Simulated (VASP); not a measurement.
Input of a VASP 6.6.1 run:

File INCAR:

```
PREC = Accurate ; ENCUT = 520
EDIFF = 1E-6 ; ISMEAR = 0
SIGMA = 0.1 ; LREAL = False
LASPH = True ; NELM = 60
ALGO = Normal ; ISIF = 2
LWAVE = False ; LCHARG = False
GGA = PS ; NBANDS = 18
```

Contents of KPOINTS:

```
Automatic mesh
0
Gamma
  6 6 5
```

Contents of POSCAR:

```
CdPt
1.0
    2.9179880875      0.0000000000      0.0000000000
    0.0000000000      2.9179880875      0.0000000000
    0.0000000000      0.0000000000      3.9033074415
Cd Pt
1 1
Direct
    0.0000000000      0.0000000000      0.0000000000
    0.5000000000      0.5000000000      0.5000000000
```

Potentials or basis: VASP PAW PBE potentials, release 64 (Cd, Pt).

The run is started by

```console
$ cat potpaw_PBE.64/Cd/POTCAR potpaw_PBE.64/Pt/POTCAR > POTCAR
$ mpirun -np 1 vasp_std > vasp.out
```

Problem. What does it give for the pressure?

Solution. 0.9 GPa.

Problem. What does it give for the band gap on the k mesh?

Solution. Zero (band 11 reaches 10.94 eV, above the bottom of band 12 at 5.56 eV).

Stress tensor (GPa, compression positive):
```
0.79 0.00 0.00
0.00 0.79 0.00
0.00 0.00 1.10
```

Caveat: the PAW data sets were made with another functional, which shifts forces and pressure a little; spin-orbit coupling is left out, which moves the levels of the heavy elements.

Timing: the PBEsol single point behind this (2 atoms in its input) needed 17 s of wall time on one MPI rank of Intel Xeon Platinum 8259CL (Skylake/Cascade Lake). The host was shared, so the time is rough.
